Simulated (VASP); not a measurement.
# Dielectric function of BaTiO3

Aim: the dielectric function of BaTiO3 for independent particles, and its static limit with local fields. The cell has space group P4mm. The start is a cell from a database of measured crystal structures.

Calculated with VASP 6.6.1; PBE, no spin polarisation; plane waves and PAW (Ba_sv_GW, Ti_sv, O).

The database entry behind the starting cell differs from later determinations by our own check (c/a about 0.6 % short), so it need not match the best structure at ambient conditions.

## Step 1: Starting point

It takes space group P4mm (No. 99, tetragonal). The conventional cell has a = 4.000 Å, b = 4.000 Å, c = 4.018 Å, α = 90.00°, β = 90.00°, γ = 90.00°. Ba has 12 O at 2.79 to 2.88 Å nearest. Nearest to Ti lie 6 O at 1.89 to 2.13 Å. Nearest to O lie 2 Ti at 2.00 Å and 4 Ba at 2.79 to 2.88 Å. Nearest to O lie 2 Ti at 1.89 to 2.13 Å and 4 Ba at 2.83 Å. Farther neighbours and most contacts between anions are not listed.

## Step 2: Ground state

The ground state comes first.

Input file INCAR:

```
SYSTEM = BaTiO3
PREC = Accurate
ENCUT = 520
EDIFF = 1E-07
NELM = 100
ISMEAR = 0
SIGMA = 0.05
LREAL = .FALSE.
ALGO = Normal
GGA = PE
NBANDS = 26
LASPH = .TRUE.
LORBIT = 11
LWAVE = .FALSE.
LCHARG = .FALSE.
KPAR = 4
```

Input file POSCAR:

```
BaTiO3
1.0
    3.9998000000      0.0000000000      0.0000000000
    0.0000000000      3.9998000000      0.0000000000
    0.0000000000      0.0000000000      4.0180000000
Ba Ti O
1 1 3
Direct
    0.0000000000      0.0000000000      0.0000000000
    0.5000000000      0.5000000000      0.4900000000
    0.0000000000      0.5000000000      0.5170000000
    0.5000000000      0.0000000000      0.5170000000
    0.5000000000      0.5000000000      0.0190000000
```

Input file KPOINTS:

```
Automatic mesh
0
Gamma
6 6 6
0 0 0
```

PAW data sets: Ba_sv_GW, Ti_sv and O (PBE family, release 64).

Launch:

```
$ mpirun -np 4 vasp_std
```

Output:

```text
[banner, memory and clock lines left out]
running    4 mpi-ranks, on    1 nodes
 distrk:  each k-point on    1 cores,    4 groups
 distr:  one band on    1 cores,    1 groups

 POSCAR found type information on POSCAR BaTiO
 POSCAR found :  3 types and       5 ions
 LDA part: xc-table for (Slater+PW92), standard interpolation
 POSCAR, INCAR and KPOINTS ok, starting setup
 FFT: planning ... GRIDC
 FFT: planning ... GRID_SOFT
 FFT: planning ... GRID
 WAVECAR not read
 entering main loop
       N       E                     dE             d eps       ncg     rms          rms(c)
DAV:   1     0.563586388659E+03    0.56359E+03   -0.19310E+04  2088   0.175E+03
DAV:   2     0.591001343964E+02   -0.50449E+03   -0.49485E+03  2408   0.575E+02
DAV:   3    -0.474101431752E+02   -0.10651E+03   -0.10227E+03  3668   0.232E+02
DAV:   4    -0.524551435185E+02   -0.50450E+01   -0.50343E+01  3416   0.552E+01
DAV:   5    -0.527978994370E+02   -0.34276E+00   -0.34262E+00  3440   0.101E+01    0.231E+01
DAV:   6    -0.416188219794E+02    0.11179E+02   -0.67915E+01  2872   0.726E+01    0.914E+00
DAV:   7    -0.417013478753E+02   -0.82526E-01   -0.14639E+01  3224   0.340E+01    0.706E+00
DAV:   8    -0.415640249875E+02    0.13732E+00   -0.68032E-01  2844   0.729E+00    0.452E+00
DAV:   9    -0.415286633220E+02    0.35362E-01   -0.57776E-01  3308   0.714E+00    0.159E+00
DAV:  10    -0.415193940925E+02    0.92692E-02   -0.17402E-01  3062   0.381E+00    0.601E-01
DAV:  11    -0.415151578192E+02    0.42363E-02   -0.27567E-02  2912   0.128E+00    0.428E-01
DAV:  12    -0.415135696141E+02    0.15882E-02   -0.79916E-03  2582   0.979E-01    0.532E-02
DAV:  13    -0.415135966345E+02   -0.27020E-04   -0.66238E-04  3400   0.248E-01    0.496E-02
DAV:  14    -0.415135823365E+02    0.14298E-04   -0.78355E-05  2738   0.722E-02    0.336E-02
DAV:  15    -0.415135808484E+02    0.14881E-05   -0.16659E-04  2936   0.131E-01    0.263E-02
DAV:  16    -0.415135696888E+02    0.11160E-04   -0.57518E-05  2552   0.878E-02    0.596E-03
DAV:  17    -0.415135694793E+02    0.20956E-06   -0.34013E-06  3504   0.211E-02    0.277E-03
DAV:  18    -0.415135694006E+02    0.78714E-07   -0.28320E-07  1968   0.498E-03
   1 F= -.41513569E+02 E0= -.41513569E+02  d E =-.725760E-16
```

The job ended after 18 s (4 MPI ranks of AMD EPYC 9R45, shared host; peak memory 0.84 GiB).

The logs omit lines about the potential files and the build; timing stands in the text.

Parts of OUTCAR (step 2):

```text
ion  position               nearest neighbor table
   1  0.000  0.000  0.000-
   2  0.500  0.500  0.490-   5 1.89   4 2.00   3 2.00   4 2.00   3 2.00   5 2.13
   3  0.000  0.500  0.517-   2 2.00   2 2.00
   4  0.500  0.000  0.517-   2 2.00   2 2.00
   5  0.500  0.500  0.019-   2 1.89   2 2.13

  LATTYP: Found a simple tetragonal cell.
 ALAT       =     3.9998000000
 C/A-ratio  =     1.0045502275

 Subroutine GETGRP returns: Found  8 space group operations
 (whereof  8 operations were pure point group operations)

The static configuration has the point symmetry C_4v.

 Found     40 irreducible k-points:

   k-points           NKPTS =     40   k-points in BZ     NKDIM =     40   number of bands    NBANDS=     26

   dimension x,y,z NGX =    30 NGY =   30 NGZ =   30
   dimension x,y,z NGXF=    60 NGYF=   60 NGZF=   60

   ENCUT  =  520.0 eV  38.22 Ry    6.18 a.u.   7.44  7.44  7.47*2*pi/ulx,y,z

   NELECT =      40.0000    total number of electrons

 k-points in reciprocal lattice and weights: Automatic mesh
   0.00000000  0.00000000  0.00000000       0.005
   0.16666667  0.00000000  0.00000000       0.019
   0.33333333  0.00000000  0.00000000       0.019
   0.50000000  0.00000000  0.00000000       0.009
   0.16666667  0.16666667  0.00000000       0.019
   0.33333333  0.16666667  0.00000000       0.037
   0.50000000  0.16666667  0.00000000       0.019
   0.33333333  0.33333333  0.00000000       0.019
   0.50000000  0.33333333  0.00000000       0.019
[...]
0.50000000  0.33333333  0.50000000       0.019
   0.50000000  0.50000000  0.50000000       0.005

 average (electrostatic) potential at core
       1 -77.8389       2 -75.3112       3 -68.0531       4 -68.0531       5 -68.1672

 E-fermi :   5.6932

 k-point     1 :       0.0000    0.0000    0.0000
  band No.  band energies     occupation
    ...
     16       4.1822      2.00000
     17       4.2718      2.00000
     18       5.1572      2.00000
     19       5.1714      2.00000
     20       5.1714      2.00000
     21       7.2418      0.00000
     22       7.4545      0.00000
     23       7.4545      0.00000
     24       9.4246      0.00000
     25       9.5214      0.00000
    ...

 k-point     2 :       0.1667    0.0000    0.0000
  band No.  band energies     occupation
    ...
     16       3.9522      2.00000
     17       4.0923      2.00000
     18       4.6156      2.00000
     19       4.9554      2.00000
     20       5.0497      2.00000
     21       7.4763      0.00000
     22       7.7508      0.00000
     23       7.8050      0.00000
     24       9.4955      0.00000
     25      10.1268      0.00000
    ...

 k-point     3 :       0.3333    0.0000    0.0000
  band No.  band energies     occupation
    ...
     16       3.6804      2.00000
     17       3.7251      2.00000
     18       3.9185      2.00000
     19       4.6481      2.00000
     20       4.7478      2.00000
     21       7.5331      0.00000
     22       8.5699      0.00000
     23       8.5826      0.00000
     24       9.4926      0.00000
     25      10.9988      0.00000
    ...

  Total        0.9617736      0.9617736      1.3368513      0.0000000     -0.0000000      0.0000000
  in kB       23.9715957     23.9715957     33.3201705      0.0000000     -0.0000000      0.0000000
  external PRESSURE =      27.0877873 kB  Pullay stress =       0.0000000 kB

  energy-cutoff  :      520.00
  volume of cell :       64.28
      direct lattice vectors                 reciprocal lattice vectors
     3.999800000  0.000000000  0.000000000     0.250012501  0.000000000  0.000000000
     0.000000000  3.999800000  0.000000000     0.000000000  0.250012501  0.000000000
     0.000000000  0.000000000  4.018000000     0.000000000  0.000000000  0.248880040

 POSITION                                       TOTAL-FORCE (eV/Angst)
 -----------------------------------------------------------------------------------
      0.00000      0.00000      0.00000         0.000000     -0.000000      0.042259
      1.99990      1.99990      1.96882        -0.000000     -0.000000     -0.111210
      0.00000      1.99990      2.07731        -0.000000     -0.000000     -0.097869
      1.99990      0.00000      2.07731        -0.000000     -0.000000     -0.097869
      1.99990      1.99990      0.07634        -0.000000      0.000000      0.264690
 -----------------------------------------------------------------------------------
    total drift:                                0.000000      0.000000      0.000135

  FREE ENERGIE OF THE ION-ELECTRON SYSTEM (eV)
  ---------------------------------------------------
  free  energy   TOTEN  =       -41.5135694006 eV

  energy  without entropy=      -41.5135694006  energy(sigma->0) =      -41.51356940

 total charge
# of ion       s       p       d       f       tot
--------------------------------------------------
    1        1.800   4.582   0.120   0.026   6.528
    2        2.212   6.269   1.719   0.000  10.200
    3        1.564   3.465   0.000   0.000   5.028
    4        1.564   3.465   0.000   0.000   5.028
    5        1.567   3.465   0.000   0.000   5.032
--------------------------------------------------
tot          8.706  21.245   1.838   0.026  31.816

[... 3 further parts left out ...]
```

The gap is read on the k-mesh alone, so it is an upper bound where the band edges lie off the mesh.

This step gave:

```
free energy (TOTEN)            : -41.51 eV
Fermi energy                   : 5.693 eV
pressure                       : 2.709 GPa
gap on the k-mesh              : 1.815 eV
least direct gap on the k-mesh : 2.070 eV
```

The cell has a gap of 1.81 eV on this mesh and a pressure of +2.7 GPa, which holds the misfit of the given cell and coordinates with this functional, and any error of cutoff, mesh and data sets. Spin-orbit coupling is left out, which can shift or reorder these edges. Forces of up to 0.26 eV/Å remain in these settings.

## Step 3: Spectrum

LOPTICS sums the direct transitions; the mesh is finer and NBANDS larger than for the ground state.

INCAR: that of step 2 with these lines changed.

```diff
@@ -10,5 +10,4 @@
 GGA = PE
-NBANDS = 26
+NBANDS = 48
 LASPH = .TRUE.
-LORBIT = 11
 LWAVE = .FALSE.
@@ -16 +15,4 @@
 KPAR = 4
+LOPTICS = .TRUE.
+NEDOS = 2000
+CSHIFT = 0.15
```

POSCAR is that of step 2.

Input file KPOINTS:

```
Automatic mesh
0
Gamma
8 8 8
0 0 0
```

Launch:

```
$ mpirun -np 4 vasp_std
```

Output:

```text
[... set-up lines as in an earlier step ...]
 entering main loop
       N       E                     dE             d eps       ncg     rms          rms(c)
DAV:   1     0.494621210161E+03    0.49462E+03   -0.16897E+04  7296   0.947E+02
DAV:   2     0.887761772986E+01   -0.48574E+03   -0.43805E+03  7360   0.327E+02
DAV:   3    -0.489543711465E+02   -0.57832E+02   -0.56184E+02  9056   0.115E+02
DAV:   4    -0.526989882425E+02   -0.37446E+01   -0.36935E+01 12048   0.268E+01
DAV:   5    -0.528008409452E+02   -0.10185E+00   -0.10181E+00  9176   0.328E+00    0.230E+01
DAV:   6    -0.421375465128E+02    0.10663E+02   -0.26678E+01  9968   0.394E+01    0.969E+00
DAV:   7    -0.417383533491E+02    0.39919E+00   -0.77960E+00  8376   0.170E+01    0.711E+00
DAV:   8    -0.416255599349E+02    0.11279E+00   -0.43838E-01  9480   0.391E+00    0.528E+00
DAV:   9    -0.415883361246E+02    0.37224E-01   -0.73350E-01  9504   0.539E+00    0.241E+00
DAV:  10    -0.415319362242E+02    0.56400E-01   -0.19078E-01  8904   0.250E+00    0.116E+00
DAV:  11    -0.415163063533E+02    0.15630E-01   -0.16851E-02  9608   0.875E-01    0.495E-01
DAV:  12    -0.415142059194E+02    0.21004E-02   -0.12218E-02 10344   0.662E-01    0.234E-01
DAV:  13    -0.415138990788E+02    0.30684E-03   -0.11840E-03  8504   0.229E-01    0.167E-01
DAV:  14    -0.415137782174E+02    0.12086E-03   -0.34685E-04 10824   0.115E-01    0.759E-02
DAV:  15    -0.415137630304E+02    0.15187E-04   -0.11057E-04  8936   0.515E-02    0.170E-02
DAV:  16    -0.415137630409E+02   -0.10497E-07   -0.59519E-06  9824   0.195E-02    0.115E-02
DAV:  17    -0.415137623251E+02    0.71581E-06   -0.15569E-06  9128   0.677E-03    0.711E-03
DAV:  18    -0.415137619602E+02    0.36487E-06   -0.10284E-06  9032   0.578E-03    0.180E-03
DAV:  19    -0.415137619842E+02   -0.23945E-07   -0.12000E-07  5736   0.213E-03
   1 F= -.41513762E+02 E0= -.41513762E+02  d E =-.193721E-10
 optical routines
 imaginary and real dielectric function
 recalculating local potential from charge density
 direction            1
 direction            2
 direction            3
```

Elapsed: 50 s, on 4 MPI ranks; peak memory 2.3 GiB.

From OUTCAR (step 3):

```text
The static configuration has the point symmetry C_4v.

 Found     75 irreducible k-points:

   k-points           NKPTS =     75   k-points in BZ     NKDIM =     75   number of bands    NBANDS=     48

   NELECT =      40.0000    total number of electrons

 E-fermi :   5.6230

 k-point     1 :       0.0000    0.0000    0.0000
  band No.  band energies     occupation
    ...
     16       4.1821      2.00000
     17       4.2719      2.00000
     18       5.1571      2.00000
     19       5.1714      2.00000
     20       5.1714      2.00000
     21       7.2420      0.00000
     22       7.4546      0.00000
     23       7.4546      0.00000
     24       9.4248      0.00000
     25       9.5215      0.00000
    ...

 k-point     2 :       0.1250    0.0000    0.0000
  band No.  band energies     occupation
    ...
     16       4.0390      2.00000
     17       4.1715      2.00000
     18       4.8016      2.00000
     19       5.0355      2.00000
     20       5.1248      2.00000
     21       7.4625      0.00000
     22       7.5578      0.00000
     23       7.6483      0.00000
     24       9.4940      0.00000
     25       9.8801      0.00000
    ...

  Total        0.9618727      0.9618727      1.3348719      0.0000000     -0.0000000      0.0000000
  in kB       23.9740658     23.9740658     33.2708333      0.0000000     -0.0000000      0.0000000
  external PRESSURE =      27.0729883 kB  Pullay stress =       0.0000000 kB

 POSITION                                       TOTAL-FORCE (eV/Angst)
 -----------------------------------------------------------------------------------
      0.00000      0.00000      0.00000         0.000000      0.000000      0.042406
      1.99990      1.99990      1.96882         0.000000     -0.000000     -0.107421
      0.00000      1.99990      2.07731        -0.000000      0.000000     -0.099281
      1.99990      0.00000      2.07731         0.000000      0.000000     -0.099281
      1.99990      1.99990      0.07634         0.000000     -0.000000      0.263577
 -----------------------------------------------------------------------------------
    total drift:                                0.000000      0.000000      0.000214

  FREE ENERGIE OF THE ION-ELECTRON SYSTEM (eV)
  ---------------------------------------------------
  free  energy   TOTEN  =       -41.5137619842 eV

  energy  without entropy=      -41.5137619842  energy(sigma->0) =      -41.51376198

 plasma frequency squared (from intraband transitions) (eV^2)
  --------------------------------------------------------------------------------------
       0.000       0.000      -0.000
       0.000       0.000       0.000
       0.000       0.000       0.000

[... 6 parts as in an earlier step ...]

[... 6 further parts left out ...]
```

These are independent-particle spectra without excitons or local fields, and fine structure depends on the mesh and on CSHIFT.

This step gave:

- Fermi energy: 5.623 eV
- pressure: 2.707 GPa
- least direct gap on the k-mesh: 2.071 eV

The imaginary dielectric function has structure finer than the step of the table below, so its rows give means over 1 eV, whole bins alone (the curve runs from 0 to 25.0 eV). Peaks (eV: height): xx 4.0: 8.42, 7.2: 4.60, 9.0: 4.87, 18.9: 4.33; zz 4.0: 8.58, 7.2: 4.91, 9.0: 5.25, 18.9: 4.28.

Absorption under the direct gap is the tail of the CSHIFT broadening, and fine structure depends on the mesh. Table of imaginary dielectric function by photon energy; means over each step:

```csv
photon energy (eV),xx,zz
1,0.101,0.0769
2,0.790,0.396
3,4.10,2.94
4,7.15,7.34
5,4.07,4.58
6,3.09,3.44
7,4.14,4.31
8,3.93,4.17
9,4.56,4.76
10,4.21,4.17
11,3.32,3.27
12,2.40,2.39
13,1.26,1.26
14,0.892,0.874
15,0.781,0.753
16,1.36,1.31
17,2.10,2.03
18,3.67,3.68
19,3.94,3.90
20,2.39,2.36
21,1.84,1.85
22,1.30,1.34
23,1.00,0.996
24,0.546,0.551
```

Real dielectric function against photon energy:

```csv
photon energy (eV),xx,zz
0,6.59,6.37
1,6.87,6.59
2,8.24,7.57
3,8.64,9.09
4,5.82,6.62
5,2.21,2.33
6,3.23,3.43
7,3.28,3.47
8,2.68,2.56
9,1.83,1.86
10,0.709,0.394
11,0.0155,0.0368
12,-0.720,-0.712
13,0.0106,-0.0575
14,0.597,0.521
15,1.53,1.49
16,1.87,1.87
17,2.52,2.53
18,1.79,1.75
19,-0.223,-0.263
20,-1.21,-1.18
21,-0.769,-0.755
22,-0.915,-0.883
23,-0.804,-0.843
24,-0.626,-0.624
```

(Part 1 of 2 ends here.)

[Lines on the potential files, build, host, timing and source positions are cut from VASP's logs without a mark.]

[Logs are printed without paths, hosts, clocks, repeated set-up lines and the standing remarks that a program may print on its own settings, such as how far it seeks lower states.]

[Hosts, paths, dates, database ids (printed as entryN), source tags and the programs' standing remarks are cut or masked in the printed files.]
